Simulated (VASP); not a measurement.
# K2Pd in VASP: a series of runs

K2Pd is run at these levels: r2SCAN+D4; tasks: single point.

All numbers are computed with VASP 6.6.1; they aren't measurements. Logs are shortened: lines on timing, memory, paths and dates and some standing lists are left out, and cuts for length are marked.

### 1 The cell of the first run

The typed cell holds 3 atoms: a = 5.667 Å, b = 5.667 Å, c = 3.665 Å, α = 90.00°, β = 90.00°, γ = 90.00°.

### 2 Single point, r2SCAN+D4

Contents of POSCAR:

```
K2Pd
1.0
    5.6670900000      0.0000000000      0.0000000000
    0.0000000000      5.6670900000      0.0000000000
    0.0000000000      0.0000000000      3.6653200000
K Pd
2 1
Direct
   -0.0003895961      0.5006566647      0.4994966263
    0.5006975348      0.0029562163      0.5001579668
   -0.0001131545     -0.0013272364      0.0001268989
```

Contents of INCAR.step1:

```
SYSTEM = K2Pd
  PREC = Accurate
  ENCUT = 550
  ISMEAR = 1
  SIGMA = 0.1
  LREAL = .FALSE.
  LASPH = .TRUE.
  NELM = 120
  NBANDS = 21
  GGA = PE
  ALGO = Normal
  EDIFF = 1E-5
  LWAVE = .TRUE.
  LCHARG = .FALSE.
  GGA_COMPAT = .FALSE.
```

Contents of INCAR.step2:

```
SYSTEM = K2Pd
  PREC = Accurate
  ENCUT = 550
  EDIFF = 1E-6
  ISMEAR = 1
  SIGMA = 0.1
  LREAL = .FALSE.
  LASPH = .TRUE.
  NELM = 120
  ALGO = Normal
  ISIF = 2
  LWAVE = .FALSE.
  LCHARG = .FALSE.
  METAGGA = R2SCAN
  LMIXTAU = .TRUE.
  IVDW = 13
  VDW_S6 = 1.0
  VDW_S8 = 0.6018749
  VDW_A1 = 0.51559235
  VDW_A2 = 5.77342911
  NBANDS = 21
  ISTART = 1
  GGA_COMPAT = .FALSE.
```

Contents of KPOINTS:

```
regular mesh
0
G
  2 2 3
  0 0 0
```

Potentials or basis: VASP PAW PBE potentials, release 64 (K_sv, Pd).

Command:

```bash
$ cat potpaw_PBE.64/K_sv/POTCAR potpaw_PBE.64/Pd/POTCAR > POTCAR
$ cp INCAR.step1 INCAR
$ mpirun -np 1 vasp_std > vasp.out
$ cp INCAR.step2 INCAR
$ mpirun -np 1 vasp_std > vasp.out
```

OUTCAR:

```text
SYSTEM = K2Pd
   PREC = Accurate
   ENCUT = 550
   EDIFF = 1E-6
   ISMEAR = 1
   LREAL = .FALSE.
   LASPH = .TRUE.
   NELM = 120
   ISIF = 2
   METAGGA = R2SCAN
   IVDW = 13
   ISTART = 1

 ion  position               nearest neighbor table
   1  1.000  0.501  0.499-   3 3.36   3 3.37   3 3.38   3 3.39
   2  0.501  0.003  0.500-   3 3.37   3 3.37   3 3.38   3 3.38
   3  1.000  0.999  0.000-   1 3.36   1 3.37   2 3.37   2 3.37   2 3.38   2 3.38   1 3.38   1 3.39

  LATTYP: Found a simple tetragonal cell.
 ALAT       =     5.6670900000
 C/A-ratio  =     0.6467728587

  Lattice vectors:

 A1 = (   5.6670900000,   0.0000000000,   0.0000000000)
 A2 = (   0.0000000000,   5.6670900000,   0.0000000000)
 A3 = (   0.0000000000,   0.0000000000,   3.6653200000)

Analysis of symmetry for initial positions (statically):
=====================================================================
 Subroutine PRICEL returns:
 Original cell was already a primitive cell.

 Routine SETGRP: Setting up the symmetry group for a
 simple tetragonal supercell.

 Subroutine GETGRP returns: Found  1 space group operations
 (whereof  1 operations were pure point group operations)
 out of a pool of 16 trial point group operations.

The static configuration has the point symmetry C_1 .

Analysis of symmetry for dynamics (positions and initial velocities):
=====================================================================
 Subroutine PRICEL returns:
 Original cell was already a primitive cell.

 Routine SETGRP: Setting up the symmetry group for a
 simple tetragonal supercell.

 Subroutine GETGRP returns: Found  1 space group operations
 (whereof  1 operations were pure point group operations)
 out of a pool of 16 trial point group operations.

The dynamic configuration has the point symmetry C_1 .

 Subroutine INISYM returns: Found  1 space group operations
 (whereof  1 operations are pure point group operations),
 and found     1 'primitive' translations

----------------------------------------------------------------------------------------

                                     Primitive cell

  volume of cell :     117.7151

  direct lattice vectors                    reciprocal lattice vectors
     5.667090000  0.000000000  0.000000000     0.176457406  0.000000000  0.000000000
     0.000000000  5.667090000  0.000000000     0.000000000  0.176457406  0.000000000
     0.000000000  0.000000000  3.665320000     0.000000000  0.000000000  0.272827475

  length of vectors
     5.667090000  5.667090000  3.665320000     0.176457406  0.176457406  0.272827475

  position of ions in fractional coordinates (direct lattice)
     0.999610404  0.500656665  0.499496626
     0.500697535  0.002956216  0.500157967
     0.999886846  0.998672764  0.000126899

  ion indices of the primitive-cell ions
   primitive index   ion index
                 1           1
                 2           2
                 3           3

----------------------------------------------------------------------------------------

 KPOINTS: regular mesh

Automatic generation of k-mesh.
 Grid dimensions read from file:
 generate k-points for:    2    2    3

 Generating k-lattice:

  Cartesian coordinates                     Fractional coordinates (reciprocal lattice)
     0.088228703  0.000000000  0.000000000     0.500000000  0.000000000  0.000000000
     0.000000000  0.088228703  0.000000000     0.000000000  0.500000000  0.000000000
     0.000000000  0.000000000  0.090942492     0.000000000  0.000000000  0.333333333

  Length of vectors
     0.088228703  0.088228703  0.090942492

  Shift w.r.t. Gamma in fractional coordinates (k-lattice)
     0.000000000  0.000000000  0.000000000

 Subroutine IBZKPT returns following result:
 ===========================================

 Found      8 irreducible k-points:

 Following reciprocal coordinates:
            Coordinates               Weight
  0.000000  0.000000  0.000000      1.000000
  0.500000  0.000000  0.000000      1.000000
  0.000000  0.500000  0.000000      1.000000
  0.500000  0.500000  0.000000      1.000000
  0.000000  0.000000  0.333333      2.000000
  0.500000  0.000000  0.333333      2.000000
  0.000000  0.500000  0.333333      2.000000
  0.500000  0.500000  0.333333      2.000000
   k-points           NKPTS =      8   k-points in BZ     NKDIM =      8   number of bands    NBANDS=     21
   number of dos      NEDOS =    301   number of ions     NIONS =      3
   total plane-waves  NPLWV =  64512
   dimension x,y,z NGX =    48 NGY =   48 NGZ =   28
   dimension x,y,z NGXF=    96 NGYF=   96 NGZF=   56
   ions per type =               2   1
   NGX,Y,Z   is equivalent  to a cutoff of  14.08, 14.08, 12.70 a.u.
   NGXF,Y,Z  is equivalent  to a cutoff of  28.16, 28.16, 25.40 a.u.
 SYSTEM =  K2Pd
   PREC   = accura    normal or accurate (medium, high low for compatibility)
   ISTART =      1    job   : 0-new  1-cont  2-samecut
   ICHARG =      0    charge: 1-file 2-atom 10-const
   ISPIN  =      1    spin polarized calculation?
   LNONCOLLINEAR =      F non collinear calculations
   LSORBIT =      F    spin-orbit coupling
   LASPH  =      T    aspherical Exc in radial PAW
   ENCUT  =  550.0 eV  40.42 Ry    6.36 a.u.  10.84 10.84  7.01*2*pi/ulx,y,z
   NELM   =    120;   NELMIN=  2; NELMDL=  0     # of ELM steps
   EDIFF  = 0.1E-05   stopping-criterion for ELM
   LREAL  =      F    real-space projection
   EDIFFG = 0.1E-04   stopping-criterion for IOM
   NSW    =      0    number of steps for IOM
   IBRION =     -1    ionic relax: 0-MD 1-quasi-New 2-CG
   NFREE  =      0    steps in history (QN), initial steepest desc. (CG)
   ISIF   =      2    stress and relaxation
   ISYM   =      2    0-nonsym 1-usesym 2-fastsym
   POTIM  = 0.5000    time-step for ionic-motion
   TEBEG  =    0.0;   TEEND  =   0.0 temperature during run
   PSTRESS=    0.0 pullay stress
   NELECT =      28.0000    total number of electrons
   NUPDOWN=      -1.0000    fix difference up-down
   EMIN   =  10.00;   EMAX   =-10.00  energy-range for DOS
   EFERMI =   0.00;   METHOD = LEGACY
   ISMEAR =     1;   SIGMA  =   0.10  broadening in eV -4-tet -1-fermi 0-gaus
   EFERMI_NEDOS =   21; number of points for ismear=-14 and -15
   IALGO  =     38    algorithm
   IMIX   =      4    mixing-type and parameters
     AMIX     =   0.40;   BMIX     =  1.00
     AMIX_MAG =   1.60;   BMIX_MAG =  1.00
  volume/ion in A,a.u.               =      39.24       264.79
  Fermi-wavevector in a.u.,A,eV,Ry     =   1.014340  1.916824 13.998834  1.028885
  Thomas-Fermi vector in A             =   2.147562
   LORBIT       =      0    0 simple, 1 ext, 2 COOP (PROOUT), +10 PAW based schemes
   METAGGA = R2SCAN    functional components
   LHFCALC =     F    Hartree Fock is set to
   AEXX    =    0.0000 exact exchange contribution
   IVDW    =    13    specifies the selected vdW correction
   LEPSILON=     F    determine dielectric tensor
   LRPA    =     F    only Hartree local field effects (RPA)
 non-spin polarized calculation
 Methfessel and Paxton  Order N= 1 SIGMA  =   0.10
  energy-cutoff  :      550.00
  volume of cell :      117.72
 maximum number of plane-waves:      3486
 NGX is ok and might be reduce to    48
   NGX = 21   NGY = 21   NGZ = 15

 number of electron      27.9999999 magnetization

 Free energy of the ion-electron system (eV)
  ---------------------------------------------------
  ext. energy  EPLUGINS =         0.00000000
  ---------------------------------------------------
  free energy    TOTEN  =       -34.46353763 eV

  energy without entropy =      -34.46642317  energy(sigma->0) =      -34.46449948

 E-fermi :   0.7607     XC(G=0):  -7.6513

 val. band max:        0.6809861628   @ k =   0.0000   0.5000   0.3333
 cond. band min:       1.0171122266   @ k =   0.5000   0.5000   0.3333
 fundamental gap:      0.3361260637
 Fermi energy:         0.7606524363

 k-point     1 :       0.0000    0.0000    0.0000
  band No.  band energies     occupation
      1     -31.4707      2.00000
      2     -31.4495      2.00000
      3     -14.3203      2.00000
      4     -14.3202      2.00000
      5     -14.0686      2.00000
      6     -14.0614      2.00000
[... 13 lines left out ...]
     20       5.7607      0.00000
     21       8.7590      0.00000

 k-point     2 :       0.5000    0.0000    0.0000
  band No.  band energies     occupation
      1     -31.4601      2.00000
      2     -31.4598      2.00000
      3     -14.3033      2.00000
      4     -14.2965      2.00000
      5     -14.1006      2.00000
      6     -14.0856      2.00000
[... 13 lines left out ...]
     20       6.4245      0.00000
     21       6.7432      0.00000

 k-point     3 :       0.0000    0.5000    0.0000
  band No.  band energies     occupation
      1     -31.4603      2.00000
      2     -31.4596      2.00000
      3     -14.3030      2.00000
      4     -14.2968      2.00000
      5     -14.1003      2.00000
      6     -14.0859      2.00000
[... 13 lines left out ...]
     20       6.4242      0.00000
     21       6.7436      0.00000

 k-point     4 :       0.5000    0.5000    0.0000
  band No.  band energies     occupation
      1     -31.4599      2.00000
      2     -31.4597      2.00000
      3     -14.3953      2.00000
      4     -14.2079      2.00000
      5     -14.2008      2.00000
      6     -14.0566      2.00000
[... 13 lines left out ...]
     20       6.8901      0.00000
     21       6.8906      0.00000

 k-point     5 :       0.0000    0.0000    0.3333
  band No.  band energies     occupation
      1     -31.4480      2.00000
      2     -31.4278      2.00000
      3     -14.3441      2.00000
      4     -14.2962      2.00000
      5     -14.2863      2.00000
      6     -14.2862      2.00000
[... 13 lines left out ...]
     20       7.1553      0.00000
     21       7.1566      0.00000

 k-point     6 :       0.5000    0.0000    0.3333
  band No.  band energies     occupation
      1     -31.4380      2.00000
      2     -31.4377      2.00000
      3     -14.3197      2.00000
      4     -14.3173      2.00000
      5     -14.2701      2.00000
      6     -14.2645      2.00000
[... 13 lines left out ...]
     20       6.4926      0.00000
     21       6.5963      0.00000

 k-point     7 :       0.0000    0.5000    0.3333
  band No.  band energies     occupation
      1     -31.4382      2.00000
      2     -31.4376      2.00000
      3     -14.3199      2.00000
      4     -14.3170      2.00000
      5     -14.2697      2.00000
      6     -14.2649      2.00000
[... 13 lines left out ...]
     20       6.4922      0.00000
     21       6.5970      0.00000

 k-point     8 :       0.5000    0.5000    0.3333
  band No.  band energies     occupation
      1     -31.4379      2.00000
      2     -31.4377      2.00000
      3     -14.3551      2.00000
      4     -14.3161      2.00000
      5     -14.3159      2.00000
      6     -14.1824      2.00000
[... 13 lines left out ...]
     20       6.3548      0.00000
     21       6.3550      0.00000

------------------------ aborting loop because EDIFF is reached ----------------------------------------

  DFT-D4 for vdW energy calculation

  Edisp (eV):   -0.08467

  FORCE on cell =-STRESS in cart. coord.  units (eV):
  Direction    XX          YY          ZZ          XY          YZ          ZX
  --------------------------------------------------------------------------------------
  -------------------------------------------------------------------------------------
  Total      -0.44653    -0.44633    -0.38517     0.00003    -0.00008    -0.00000
  in kB      -6.07756    -6.07483    -5.24246     0.00041    -0.00105    -0.00006
  external pressure =       -5.80 kB  Pullay stress =        0.00 kB

 VOLUME and BASIS-vectors are now :
 -----------------------------------------------------------------------------
  energy-cutoff  :      550.00
  volume of cell :      117.72
      direct lattice vectors                 reciprocal lattice vectors
     5.667090000  0.000000000  0.000000000     0.176457406  0.000000000  0.000000000
     0.000000000  5.667090000  0.000000000     0.000000000  0.176457406  0.000000000
     0.000000000  0.000000000  3.665320000     0.000000000  0.000000000  0.272827475

 POSITION                                       TOTAL-FORCE (eV/Angst)
 -----------------------------------------------------------------------------------
      5.66488      2.83727      1.83081         0.003661     -0.003849      0.000772
      2.83750      0.01675      1.83324        -0.007823     -0.011756      0.000227
      5.66645      5.65957      0.00047         0.004163      0.015605     -0.001000
 -----------------------------------------------------------------------------------
    total drift:                               -0.000041     -0.000136     -0.000015

  FREE ENERGIE OF THE ION-ELECTRON SYSTEM (eV)
  ---------------------------------------------------
  free  energy   TOTEN  =       -34.5482063304 eV

  energy  without entropy=      -34.5510918638  energy(sigma->0) =      -34.54916817
```

Run time: 1.9 min. Hardware: 1 thread of Intel Xeon 8481C, shared host; peak memory 0.27 GiB.

Results:

```yaml
Free_energy: -34.5482 eV
Pressure: -0.6 GPa
Largest_force: 0.016 eV/Å
Band_gap_on_the_k_mesh: zero (bands 14 and 15 overlap by 0.42 eV)
Dispersion_energy_per_atom: -0.028 eV
```

Forces in eV/Å, atoms in the order of the input:
```
K    0.004 -0.004  0.001
K   -0.008 -0.012  0.000
Pd   0.004  0.016 -0.001
```

Levels at points of the mesh, in eV from the Fermi level:
| k point | band 11 | band 12 | band 13 | band 14 | band 15 | band 16 | band 17 | band 18 |
| --- | --- | --- | --- | --- | --- | --- | --- | --- |
| (0.00, 0.00, 0.00) | -1.11 | -1.03 | -0.67 | -0.67 | 1.53 | 3.12 | 3.12 | 4.56 |
| (0.50, 0.00, 0.00) | -1.02 | -0.78 | -0.67 | -0.61 | -0.16 | 3.18 | 3.56 | 4.33 |
| (0.00, 0.50, 0.00) | -1.02 | -0.78 | -0.67 | -0.61 | -0.16 | 3.18 | 3.56 | 4.33 |
| (0.50, 0.50, 0.00) | -0.86 | -0.60 | -0.60 | -0.44 | 0.85 | 0.85 | 1.59 | 5.16 |

Caveat: the k points lie up to 0.57 Å⁻¹ apart; the PAW data sets were made with another functional, which shifts forces and pressure a little.

### 3 Single point, r2SCAN+D4

Contents of POSCAR:

```
K2Pd
1.0
    5.6670900000      0.0000000000      0.0000000000
    0.0000000000      5.6670900000      0.0000000000
    0.0000000000      0.0000000000      3.6653200000
K Pd
2 1
Direct
    0.0000000000      0.5000000000      0.5000000000
    0.5000000000      0.0000000000      0.5000000000
    0.0000000000      0.0000000000      0.0000000000
```

Contents of INCAR.step1:

```
ALGO = Normal
EDIFF = 1E-5
ENCUT = 550
GGA = PE
GGA_COMPAT = False
ISMEAR = 1
LASPH = True
LCHARG = False
LREAL = False
LWAVE = True
NBANDS = 21
NELM = 120
PREC = Accurate
SIGMA = 0.1
```

Contents of INCAR.step2:

```
ALGO = Normal
EDIFF = 1E-6
ENCUT = 550
GGA_COMPAT = False
ISIF = 2
ISMEAR = 1
ISTART = 1
IVDW = 13
LASPH = True
LCHARG = False
LMIXTAU = True
LREAL = False
LWAVE = False
METAGGA = R2SCAN
NBANDS = 21
NELM = 120
PREC = Accurate
SIGMA = 0.1
VDW_A1 = 0.51559235
VDW_A2 = 5.77342911
VDW_S6 = 1.0
VDW_S8 = 0.6018749
```

Contents of KPOINTS:

```
k-points
0
Gamma
  2 2 3
```

Potentials or basis: VASP PAW PBE potentials, release 64 (K_sv, Pd).

Command:

```bash
$ cat potpaw_PBE.64/K_sv/POTCAR potpaw_PBE.64/Pd/POTCAR > POTCAR
$ cp INCAR.step1 INCAR
$ mpirun -np 1 vasp_std > vasp.out
$ cp INCAR.step2 INCAR
$ mpirun -np 1 vasp_std > vasp.out
```

OUTCAR:

```text
EDIFF = 1E-6
   ENCUT = 550
   ISIF = 2
   ISMEAR = 1
   ISTART = 1
   IVDW = 13
   LASPH = True
   LREAL = False
   METAGGA = R2SCAN
   NELM = 120
   PREC = Accurate

 ion  position               nearest neighbor table
   1  0.000  0.500  0.500-   3 3.37   3 3.37   3 3.37   3 3.37
   2  0.500  0.000  0.500-   3 3.37   3 3.37   3 3.37   3 3.37
   3  0.000  0.000  0.000-   1 3.37   2 3.37   1 3.37   2 3.37   1 3.37   1 3.37   2 3.37   2 3.37

  LATTYP: Found a simple tetragonal cell.
 ALAT       =     5.6670900000
 C/A-ratio  =     0.6467728587
[... 317 lines left out ...]

  DFT-D4 for vdW energy calculation

  Edisp (eV):   -0.08467

  FORCE on cell =-STRESS in cart. coord.  units (eV):
  Direction    XX          YY          ZZ          XY          YZ          ZX
  --------------------------------------------------------------------------------------
  -------------------------------------------------------------------------------------
  Total      -0.44633    -0.44633    -0.38543    -0.00000     0.00000     0.00000
  in kB      -6.07482    -6.07482    -5.24598    -0.00000     0.00000     0.00000
  external pressure =       -5.80 kB  Pullay stress =        0.00 kB

 VOLUME and BASIS-vectors are now :
 -----------------------------------------------------------------------------
  energy-cutoff  :      550.00
  volume of cell :      117.72
      direct lattice vectors                 reciprocal lattice vectors
     5.667090000  0.000000000  0.000000000     0.176457406  0.000000000  0.000000000
     0.000000000  5.667090000  0.000000000     0.000000000  0.176457406  0.000000000
     0.000000000  0.000000000  3.665320000     0.000000000  0.000000000  0.272827475

 POSITION                                       TOTAL-FORCE (eV/Angst)
 -----------------------------------------------------------------------------------
      0.00000      2.83354      1.83266         0.000000      0.000000      0.000000
      2.83354      0.00000      1.83266         0.000000      0.000000      0.000000
      0.00000      0.00000      0.00000         0.000000      0.000000      0.000000
 -----------------------------------------------------------------------------------
    total drift:                                0.000000      0.000000     -0.000000

  FREE ENERGIE OF THE ION-ELECTRON SYSTEM (eV)
  ---------------------------------------------------
  free  energy   TOTEN  =       -34.5483928174 eV

  energy  without entropy=      -34.5512789537  energy(sigma->0) =      -34.54935486
```

It took 91 s on 1 thread of Intel Xeon 8481C, shared host; peak memory 0.26 GiB.

What came out:

- Free energy: -34.5484 eV
- Pressure: -0.6 GPa
- Band gap on the k mesh: zero (bands 14 and 15 overlap by 0.42 eV)
- Dispersion energy per atom: -0.028 eV

Caveat: the k points lie up to 0.57 Å⁻¹ apart; the PAW data sets were made with another functional, which shifts forces and pressure a little.

(Continued in part 2 of 2.)

The gap in the log of VASP goes by the Fermi energy; the results here count the filled bands.